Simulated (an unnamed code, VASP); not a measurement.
# Cross-check of CuF2 (CuF2 monolayer) between VASP and the unnamed code, part 2 of 2

Wanted: the spread between two codes on one cell, functional and k mesh. The cell is taken from a series of runs on this material, whose earlier steps may have relaxed, scaled, displaced or heated it; both programs get it as it stands.

VASP 6.6.1 and the unnamed code.

So far: Set-up; the unnamed code: single point, r2SCAN, DFT+U.

## (3) VASP: single point, r2SCAN, DFT+U

Level of this step: r2SCAN, DFT+U (Cu d 3.9 eV), spin-polarised from a ferromagnetic start; plane waves and PAW (Cu, F) (VASP).

The same cell, functional, mesh and smearing now go to VASP, with its own data sets.

Lines of VASP's logs that name or quote its potential files are left out.

INCAR reads:

```
SYSTEM = CuF2
PREC = Accurate
ENCUT = 580
EDIFF = 1E-06
NELM = 200
ISMEAR = -1
SIGMA = 0.03
LREAL = .FALSE.
ALGO = Normal
METAGGA = R2SCAN
LASPH = .TRUE.
NBANDS = 36
ISPIN = 2
MAGMOM = 0.82 0.82 0.08 0.08 0.07 0.07
LDAU = .TRUE.
LDAUTYPE = 2
LDAUL = 2 -1
LDAUU = 3.9 0
LDAUJ = 0 0
LDAUPRINT = 1
LMAXMIX = 4
LORBIT = 11
LWAVE = .FALSE.
LCHARG = .FALSE.
ISIF = 2
GGA_COMPAT = .FALSE.
LMIXTAU = .TRUE.
KPAR = 2
```

POSCAR reads:

```
CuF2
1.0
    3.9567658800      0.0000000000      0.0000000000
    0.0000000000      7.4655960000      0.0000000000
    0.0000000000      0.0000000000     15.0000000000
Cu F
2 4
Direct
    0.0000000000      0.0000000000      0.5000000000
    0.0000000000      0.5000000000      0.5000000000
    0.5000000000      0.0000000000      0.5000000000
    0.5000000000      0.5000000000      0.5000000000
    0.0000000000      0.2500000000      0.5000000000
    0.0000000000      0.7500000000      0.5000000000
```

KPOINTS reads:

```
Automatic mesh
0
Gamma
7 4 1
0 0 0
```

Potentials, in the order of the species: Cu and F (PBE family, release 64).

Command:

```bash
$ mpirun -np 2 vasp_std
```

Numbers of over 12 decimals in the logs are rounded to 6 here.

The log of the run:

```text
[banner, memory and clock lines left out]
running    2 mpi-ranks, on    1 nodes
 distrk:  each k-point on    1 cores,    2 groups
 distr:  one band on    1 cores,    1 groups

 POSCAR found type information on POSCAR CuF
 POSCAR found :  2 types and       6 ions
|                                                                             |
|               ----> ADVICE to this user running VASP <----                  |
|                                                                             |
|     You enforced a specific xc type in the INCAR file but a different       |
|     [... a line on the potential file left out ...]
|     I HOPE YOU KNOW WHAT YOU ARE DOING!                                     |
|                                                                             |

 LDA part: xc-table for (None), standard interpolation
 POSCAR, INCAR and KPOINTS ok, starting setup
 FFT: planning ... GRIDC
 FFT: planning ... GRID_SOFT
 FFT: planning ... GRID
 WAVECAR not read
 entering main loop
       N       E                     dE             d eps       ncg     rms          rms(c)
DAV:   1     0.544339409925E+03    0.54434E+03   -0.19490E+04  1728   0.120E+03
DAV:   2     0.571694830888E+02   -0.48717E+03   -0.43379E+03  2136   0.309E+02
DAV:   3    -0.536181942821E+02   -0.11079E+03   -0.10766E+03  2328   0.169E+02
DAV:   4    -0.587313668164E+02   -0.51132E+01   -0.50819E+01  2260   0.483E+01
DAV:   5    -0.588362949246E+02   -0.10493E+00   -0.10489E+00  2052   0.621E+00    0.149E+01
DAV:   6    -0.483401021579E+02    0.10496E+02   -0.34633E+01  2444   0.996E+01    0.536E+00
DAV:   7    -0.435032547567E+02    0.48368E+01   -0.53118E+00  2492   0.220E+01    0.378E+00
DAV:   8    -0.458567775260E+02   -0.23535E+01   -0.73577E-01  2372   0.187E+01    0.221E+00
DAV:   9    -0.425214270609E+02    0.33354E+01   -0.88849E-01  2392   0.149E+01    0.126E+00
DAV:  10    -0.426720885413E+02   -0.15066E+00   -0.27309E-01  2304   0.501E+00    0.464E-01
DAV:  11    -0.425465573360E+02    0.12553E+00   -0.39067E-02  1988   0.198E+00    0.172E-01
DAV:  12    -0.422664123888E+02    0.28014E+00   -0.52332E-02  2148   0.237E+00    0.130E-01
DAV:  13    -0.420729253419E+02    0.19349E+00   -0.29897E-02  1836   0.153E+00    0.973E-02
DAV:  14    -0.419457232427E+02    0.12720E+00   -0.94228E-02  1760   0.243E+00    0.141E-01
[...]
DAV:  33    -0.419306796614E+02   -0.10400E-03   -0.21764E-05  1944   0.508E-02    0.100E-03
DAV:  34    -0.419306874463E+02   -0.77849E-05   -0.70016E-06  1592   0.271E-02    0.622E-04
DAV:  35    -0.419307331383E+02   -0.45692E-04   -0.11665E-05  1720   0.347E-02    0.635E-04
DAV:  36    -0.419307529560E+02   -0.19818E-04   -0.58519E-06  1584   0.243E-02    0.571E-04
DAV:  37    -0.419307631203E+02   -0.10164E-04   -0.77665E-06  1576   0.285E-02    0.247E-04
DAV:  38    -0.419307783365E+02   -0.15216E-04   -0.91193E-06  1592   0.298E-02    0.260E-04
DAV:  39    -0.419307806302E+02   -0.22937E-05   -0.25772E-06  1496   0.162E-02    0.219E-04
DAV:  40    -0.419307814350E+02   -0.80483E-06   -0.14472E-06  1456   0.118E-02
   1 F= -.41930781E+02 E0= -.41930781E+02  d E =-.756402E-11  mag=     2.0000
```

Hardware: 2 MPI ranks of AMD EPYC 7R43 (Zen 3), shared host.

From OUTCAR (step 3):

```text
ion  position               nearest neighbor table
   1  0.000  0.000  0.500-   5 1.87   6 1.87   3 1.98   3 1.98
   2  0.000  0.500  0.500-   5 1.87   6 1.87   4 1.98   4 1.98
   3  0.500  0.000  0.500-   1 1.98   1 1.98
   4  0.500  0.500  0.500-   2 1.98   2 1.98
   5  0.000  0.250  0.500-   1 1.87   2 1.87
   6  0.000  0.750  0.500-   1 1.87   2 1.87

  LATTYP: Found a simple orthorhombic cell.
 ALAT       =     3.9567658800
 B/A-ratio  =     1.8867924528
 C/A-ratio  =     3.7909748656

 Subroutine GETGRP returns: Found  8 space group operations
 (whereof  8 operations were pure point group operations)

The static configuration has the point symmetry D_2h.

 Found     12 irreducible k-points:

   k-points           NKPTS =     12   k-points in BZ     NKDIM =     12   number of bands    NBANDS=     36

   dimension x,y,z NGX =    32 NGY =   60 NGZ =  120
   dimension x,y,z NGXF=    64 NGYF=  120 NGZF=  240

   ENCUT  =  580.0 eV  42.63 Ry    6.53 a.u.   7.77 14.66 29.46*2*pi/ulx,y,z

   NELECT =      50.0000    total number of electrons

 k-points in reciprocal lattice and weights: Automatic mesh
   0.00000000  0.00000000  0.00000000       0.036
   0.14285714  0.00000000  0.00000000       0.071
   0.28571429  0.00000000  0.00000000       0.071
   0.42857143  0.00000000  0.00000000       0.071
   0.00000000  0.25000000  0.00000000       0.071
   0.14285714  0.25000000  0.00000000       0.143
   0.28571429  0.25000000  0.00000000       0.143
   0.42857143  0.25000000  0.00000000       0.143
   0.00000000  0.50000000  0.00000000       0.036
   0.14285714  0.50000000  0.00000000       0.071
   0.28571429  0.50000000  0.00000000       0.071
   0.42857143  0.50000000  0.00000000       0.071

atom =   1  type =  1  l = 2

 onsite density matrix

spin component  1

  0.9863  0.0000 -0.0000 -0.0000 -0.0000
  0.0000  0.9814 -0.0000 -0.0000 -0.0000
 -0.0000 -0.0000  0.9693  0.0000  0.0020
 -0.0000 -0.0000  0.0000  0.9786 -0.0000
 -0.0000 -0.0000  0.0020 -0.0000  1.0256

spin component  2

  0.9863 -0.0000 -0.0000  0.0000  0.0000
 -0.0000  0.9803  0.0000 -0.0000 -0.0000
 -0.0000  0.0000  0.9610  0.0000 -0.0291
  0.0000 -0.0000  0.0000  0.9773 -0.0000
  0.0000 -0.0000 -0.0291 -0.0000  0.1838

 occupancies and eigenvectors

  o =  0.1827  v =  0.0000  0.0000  0.0000  0.0000  0.0000  0.0000 -0.0000  0.0374  0.0000  0.9993      0.0000  0.0000  0.0000  0.0000  0.0000  0.0000  0.0000  0.0000  0.0000  0.0000
  o =  0.9621  v =  0.0000  0.0000  0.0000  0.0000  0.0000  0.0000  0.0000 -0.9993 -0.0000  0.0374      0.0000  0.0000  0.0000  0.0000  0.0000  0.0000  0.0000  0.0000  0.0000  0.0000
  o =  0.9692  v =  0.0000  0.0000  0.9994  0.0000 -0.0357  0.0000  0.0000  0.0000  0.0000  0.0000      0.0000  0.0000  0.0000  0.0000  0.0000  0.0000  0.0000  0.0000  0.0000  0.0000
  o =  0.9773  v =  0.0000  0.0000  0.0000  0.0000  0.0000  0.0000  0.0000 -0.0000  1.0000 -0.0000      0.0000  0.0000  0.0000  0.0000  0.0000  0.0000  0.0000  0.0000  0.0000  0.0000
  o =  0.9786  v =  0.0000 -0.0000  0.0000 -1.0000 -0.0000  0.0000  0.0000  0.0000  0.0000  0.0000      0.0000  0.0000  0.0000  0.0000  0.0000  0.0000  0.0000  0.0000  0.0000  0.0000
  o =  0.9803  v =  0.0000  0.0000  0.0000  0.0000  0.0000  0.0000  1.0000  0.0000 -0.0000 -0.0000      0.0000  0.0000  0.0000  0.0000  0.0000  0.0000  0.0000  0.0000  0.0000  0.0000
  o =  0.9814  v =  0.0000  1.0000 -0.0000 -0.0000  0.0000  0.0000  0.0000  0.0000  0.0000  0.0000      0.0000  0.0000  0.0000  0.0000  0.0000  0.0000  0.0000  0.0000  0.0000  0.0000
  o =  0.9863  v =  0.0000  0.0000  0.0000  0.0000  0.0000  1.0000  0.0000  0.0000  0.0000  0.0000      0.0000  0.0000  0.0000  0.0000  0.0000  0.0000  0.0000  0.0000  0.0000  0.0000
  o =  0.9863  v =  1.0000  0.0000  0.0000  0.0000  0.0000  0.0000  0.0000  0.0000  0.0000  0.0000      0.0000  0.0000  0.0000  0.0000  0.0000  0.0000  0.0000  0.0000  0.0000  0.0000
  o =  1.0257  v =  0.0000  0.0000 -0.0357 -0.0000 -0.9994  0.0000  0.0000  0.0000  0.0000  0.0000      0.0000  0.0000  0.0000  0.0000  0.0000  0.0000  0.0000  0.0000  0.0000  0.0000

atom =   2  type =  1  l = 2

 onsite density matrix

spin component  1

  0.9863  0.0000  0.0000 -0.0000 -0.0000
  0.0000  0.9814 -0.0000  0.0000 -0.0000
  0.0000 -0.0000  0.9693 -0.0000  0.0020
 -0.0000  0.0000 -0.0000  0.9786  0.0000
 -0.0000 -0.0000  0.0020  0.0000  1.0256

spin component  2

  0.9863 -0.0000 -0.0000  0.0000  0.0000
 -0.0000  0.9803  0.0000  0.0000  0.0000
 -0.0000  0.0000  0.9610 -0.0000 -0.0291
  0.0000  0.0000 -0.0000  0.9773 -0.0000
  0.0000  0.0000 -0.0291 -0.0000  0.1838

 occupancies and eigenvectors

  o =  0.1827  v =  0.0000  0.0000  0.0000  0.0000  0.0000  0.0000  0.0000 -0.0374  0.0000 -0.9993      0.0000  0.0000  0.0000  0.0000  0.0000  0.0000  0.0000  0.0000  0.0000  0.0000
  o =  0.9621  v =  0.0000  0.0000  0.0000  0.0000  0.0000  0.0000 -0.0000 -0.9993  0.0000  0.0374      0.0000  0.0000  0.0000  0.0000  0.0000  0.0000  0.0000  0.0000  0.0000  0.0000
  o =  0.9692  v =  0.0000 -0.0000  0.9994  0.0000 -0.0357  0.0000  0.0000  0.0000  0.0000  0.0000      0.0000  0.0000  0.0000  0.0000  0.0000  0.0000  0.0000  0.0000  0.0000  0.0000
  o =  0.9773  v =  0.0000  0.0000  0.0000  0.0000  0.0000  0.0000  0.0000  0.0000  1.0000  0.0000      0.0000  0.0000  0.0000  0.0000  0.0000  0.0000  0.0000  0.0000  0.0000  0.0000
  o =  0.9786  v =  0.0000 -0.0000  0.0000 -1.0000  0.0000  0.0000  0.0000  0.0000  0.0000  0.0000      0.0000  0.0000  0.0000  0.0000  0.0000  0.0000  0.0000  0.0000  0.0000  0.0000
  o =  0.9803  v =  0.0000  0.0000  0.0000  0.0000  0.0000  0.0000  1.0000 -0.0000 -0.0000  0.0000      0.0000  0.0000  0.0000  0.0000  0.0000  0.0000  0.0000  0.0000  0.0000  0.0000
  o =  0.9814  v =  0.0000  1.0000  0.0000 -0.0000  0.0000  0.0000  0.0000  0.0000  0.0000  0.0000      0.0000  0.0000  0.0000  0.0000  0.0000  0.0000  0.0000  0.0000  0.0000  0.0000
  o =  0.9863  v =  0.0000  0.0000  0.0000  0.0000  0.0000  1.0000  0.0000  0.0000  0.0000  0.0000      0.0000  0.0000  0.0000  0.0000  0.0000  0.0000  0.0000  0.0000  0.0000  0.0000
  o =  0.9863  v =  1.0000  0.0000  0.0000  0.0000  0.0000  0.0000  0.0000  0.0000  0.0000  0.0000      0.0000  0.0000  0.0000  0.0000  0.0000  0.0000  0.0000  0.0000  0.0000  0.0000
  o =  1.0257  v =  0.0000  0.0000 -0.0357  0.0000 -0.9994  0.0000  0.0000  0.0000  0.0000  0.0000      0.0000  0.0000  0.0000  0.0000  0.0000  0.0000  0.0000  0.0000  0.0000  0.0000

 average (electrostatic) potential at core
       1 -82.0705       2 -82.0705       3 -87.0103       4 -87.0103       5 -87.7277
       6 -87.7277

 E-fermi :  -5.6283

 spin component 1
 k-point     1 :       0.0000    0.0000    0.0000
  band No.  band energies     occupation
    ...
     22      -7.8274      1.00000
     23      -7.7473      1.00000
     24      -7.6218      1.00000
     25      -7.5750      1.00000
     26      -7.3840      1.00000
     27      -1.1749      0.00000
     28       0.9265      0.00000
     29       1.3146      0.00000
     30       1.5274      0.00000
     31       2.3820      0.00000
    ...

 k-point     2 :       0.1429    0.0000    0.0000
  band No.  band energies     occupation
    ...
     22      -7.7555      1.00000
     23      -7.6761      1.00000
     24      -7.6192      1.00000
     25      -7.4497      1.00000
     26      -7.3488      1.00000
     27      -0.8577      0.00000
     28       1.0780      0.00000
     29       1.5159      0.00000
     30       1.7229      0.00000
     31       2.4328      0.00000
    ...

 k-point     3 :       0.2857    0.0000    0.0000
  band No.  band energies     occupation
    ...
     22      -7.5552      1.00000
     23      -7.5127      1.00000
     24      -7.2715      1.00000
     25      -7.1839      1.00000
     26      -6.8573      1.00000
     27      -0.0309      0.00000
     28       1.5103      0.00000
     29       2.1115      0.00000
     30       2.3010      0.00000
     31       2.5459      0.00000
    ...

 k-point     4 :       0.4286    0.0000    0.0000
  band No.  band energies     occupation
    ...
     22      -7.3802      1.00000
     23      -7.3570      1.00000
     24      -7.2111      1.00000
     25      -6.9834      1.00000
     26      -6.3071      1.00000
     27       0.9398      0.00000
     28       2.0831      0.00000
     29       2.6338      0.00000
     30       2.9617      0.00000
     31       3.1118      0.00000
    ...

 k-point     5 :       0.0000    0.2500    0.0000
  band No.  band energies     occupation
    ...
     22      -7.7777      1.00000
     23      -7.7368      1.00000
     24      -7.6560      1.00000
     25      -7.6127      1.00000
     26      -7.4488      1.00000
     27      -0.8919      0.00000
     28       0.8625      0.00000
     29       1.0576      0.00000
     30       1.4886      0.00000
     31       1.9949      0.00000
    ...

 k-point     6 :       0.1429    0.2500    0.0000
  band No.  band energies     occupation
    ...
     22      -7.8575      1.00000
     23      -7.6694      1.00000
     24      -7.6318      1.00000
     25      -7.3888      1.00000
     26      -7.3576      1.00000
     27      -0.6005      0.00000
     28       1.0673      0.00000
     29       1.2053      0.00000
     30       1.6892      0.00000
     31       2.0927      0.00000
    ...

  Total       -8.8680850     -1.9940719     -0.1839317      0.0000000      0.0000000      0.0000000
  in kB      -32.0659664     -7.2103325     -0.6650757      0.0000000      0.0000000      0.0000000
  external PRESSURE =     -13.3137915 kB  Pullay stress =       0.0000000 kB

  energy-cutoff  :      580.00
  volume of cell :      443.09
      direct lattice vectors                 reciprocal lattice vectors
     3.956765880  0.000000000  0.000000000     0.252731658  0.000000000  0.000000000
     0.000000000  7.465596000  0.000000000     0.000000000  0.133947779  0.000000000
     0.000000000  0.000000000 15.000000000     0.000000000  0.000000000  0.066666667

 POSITION                                       TOTAL-FORCE (eV/Angst)
 -----------------------------------------------------------------------------------
      0.00000      0.00000      7.50000         0.000000     -0.000000      0.000000
      0.00000      3.73280      7.50000         0.000000      0.000000      0.000000
      1.97838      0.00000      7.50000        -0.000000      0.000000     -0.000000
      1.97838      3.73280      7.50000        -0.000000      0.000000     -0.000000
      0.00000      1.86640      7.50000         0.000000      0.000000      0.000000
      0.00000      5.59920      7.50000         0.000000      0.000000      0.000000
 -----------------------------------------------------------------------------------
    total drift:                                0.000000      0.000000      0.000000

  FREE ENERGIE OF THE ION-ELECTRON SYSTEM (eV)
  ---------------------------------------------------
  free  energy   TOTEN  =       -41.9307814350 eV

  energy  without entropy=      -41.9307814350  energy(sigma->0) =      -41.93078144

 total charge
# of ion       s       p       d       tot
------------------------------------------
    1        0.290   0.313   9.013   9.616
    2        0.290   0.313   9.013   9.616
    3        1.729   4.372   0.000   6.100
    4        1.729   4.372   0.000   6.100
    5        1.729   4.406   0.000   6.134
    6        1.729   4.406   0.000   6.134
--------------------------------------------------
tot          7.495  18.181  18.025  43.701

 magnetization (x)
# of ion       s       p       d       tot
------------------------------------------
    1        0.007   0.008   0.853   0.867
    2        0.007   0.008   0.853   0.867
    3        0.005   0.071   0.000   0.076
    4        0.005   0.071   0.000   0.076
    5        0.005   0.058   0.000   0.063
    6        0.005   0.058   0.000   0.063
--------------------------------------------------
tot          0.034   0.274   1.706   2.013

[... 6 further parts left out ...]
```

The magnetic state follows from one typed start and may not be the lowest.

## (4) Comparison

Known differences besides the potentials themselves: VASP starts from the moments at which the unnamed code ended; U acts on the PAW sphere in VASP and on atomic orbitals in the unnamed code, so only states and trends compare; VASP keeps PBE cores, the unnamed code makes them for the functional; the data sets hold 66 valence electrons in the unnamed code (on its default PAW (the set named soft_2) files) and 50 in VASP; the cutoff is 500 eV in the unnamed code and 580 eV in VASP; site moments are counted in spheres of each program's own size. Total energies have different zeros and are not compared.

Both answers:

| quantity | unnamed code | VASP | difference |
| --- | --- | --- | --- |
| gap on the k mesh (eV) | 1.720 | 2.122 | -0.402 |
| total moment (μB) | 2.00 | 2.00 | 0.00 |
| moment on Cu1 (μB) | 0.82 | 0.87 | -0.04 |
| moment on Cu2 (μB) | 0.82 | 0.87 | -0.04 |
| moment on F3 (μB) | 0.08 | 0.08 | +0.01 |
| moment on F4 (μB) | 0.08 | 0.08 | +0.01 |
| moment on F5 (μB) | 0.07 | 0.06 | +0.01 |
| moment on F6 (μB) | 0.07 | 0.06 | +0.01 |

A gap on the mesh is an upper bound, since the band edges may lie between its points. Where the cell holds vacuum, a pressure given here is an average over it and none of the material.

## (5) What came out

- difference in gap on the k mesh (single point, r2SCAN, DFT+U): -0.40 eV

In words: The difference in gap on the k mesh is -0.40 eV (single point, r2SCAN, DFT+U). The data sets hold unlike numbers of valence electrons (66 in the unnamed code and 50 in VASP), so part of the differences may come from the potentials. What causes the difference of the single point, r2SCAN, DFT+U pair stays open here. How closely two codes agree says nothing of how well the functional describes the real material.

[Lines on the potential files, build, host, timing and source positions are cut from VASP's logs without a mark.]

[Logs are printed without paths, hosts, clocks, repeated set-up lines and the standing remarks that a program may print on its own settings, such as how far it seeks lower states.]

[Hosts, paths, dates, database ids (printed as entryN), source tags and the programs' standing remarks are cut or masked in the printed files.]

[VASP runs that did not converge can be left out without a line of their own.]
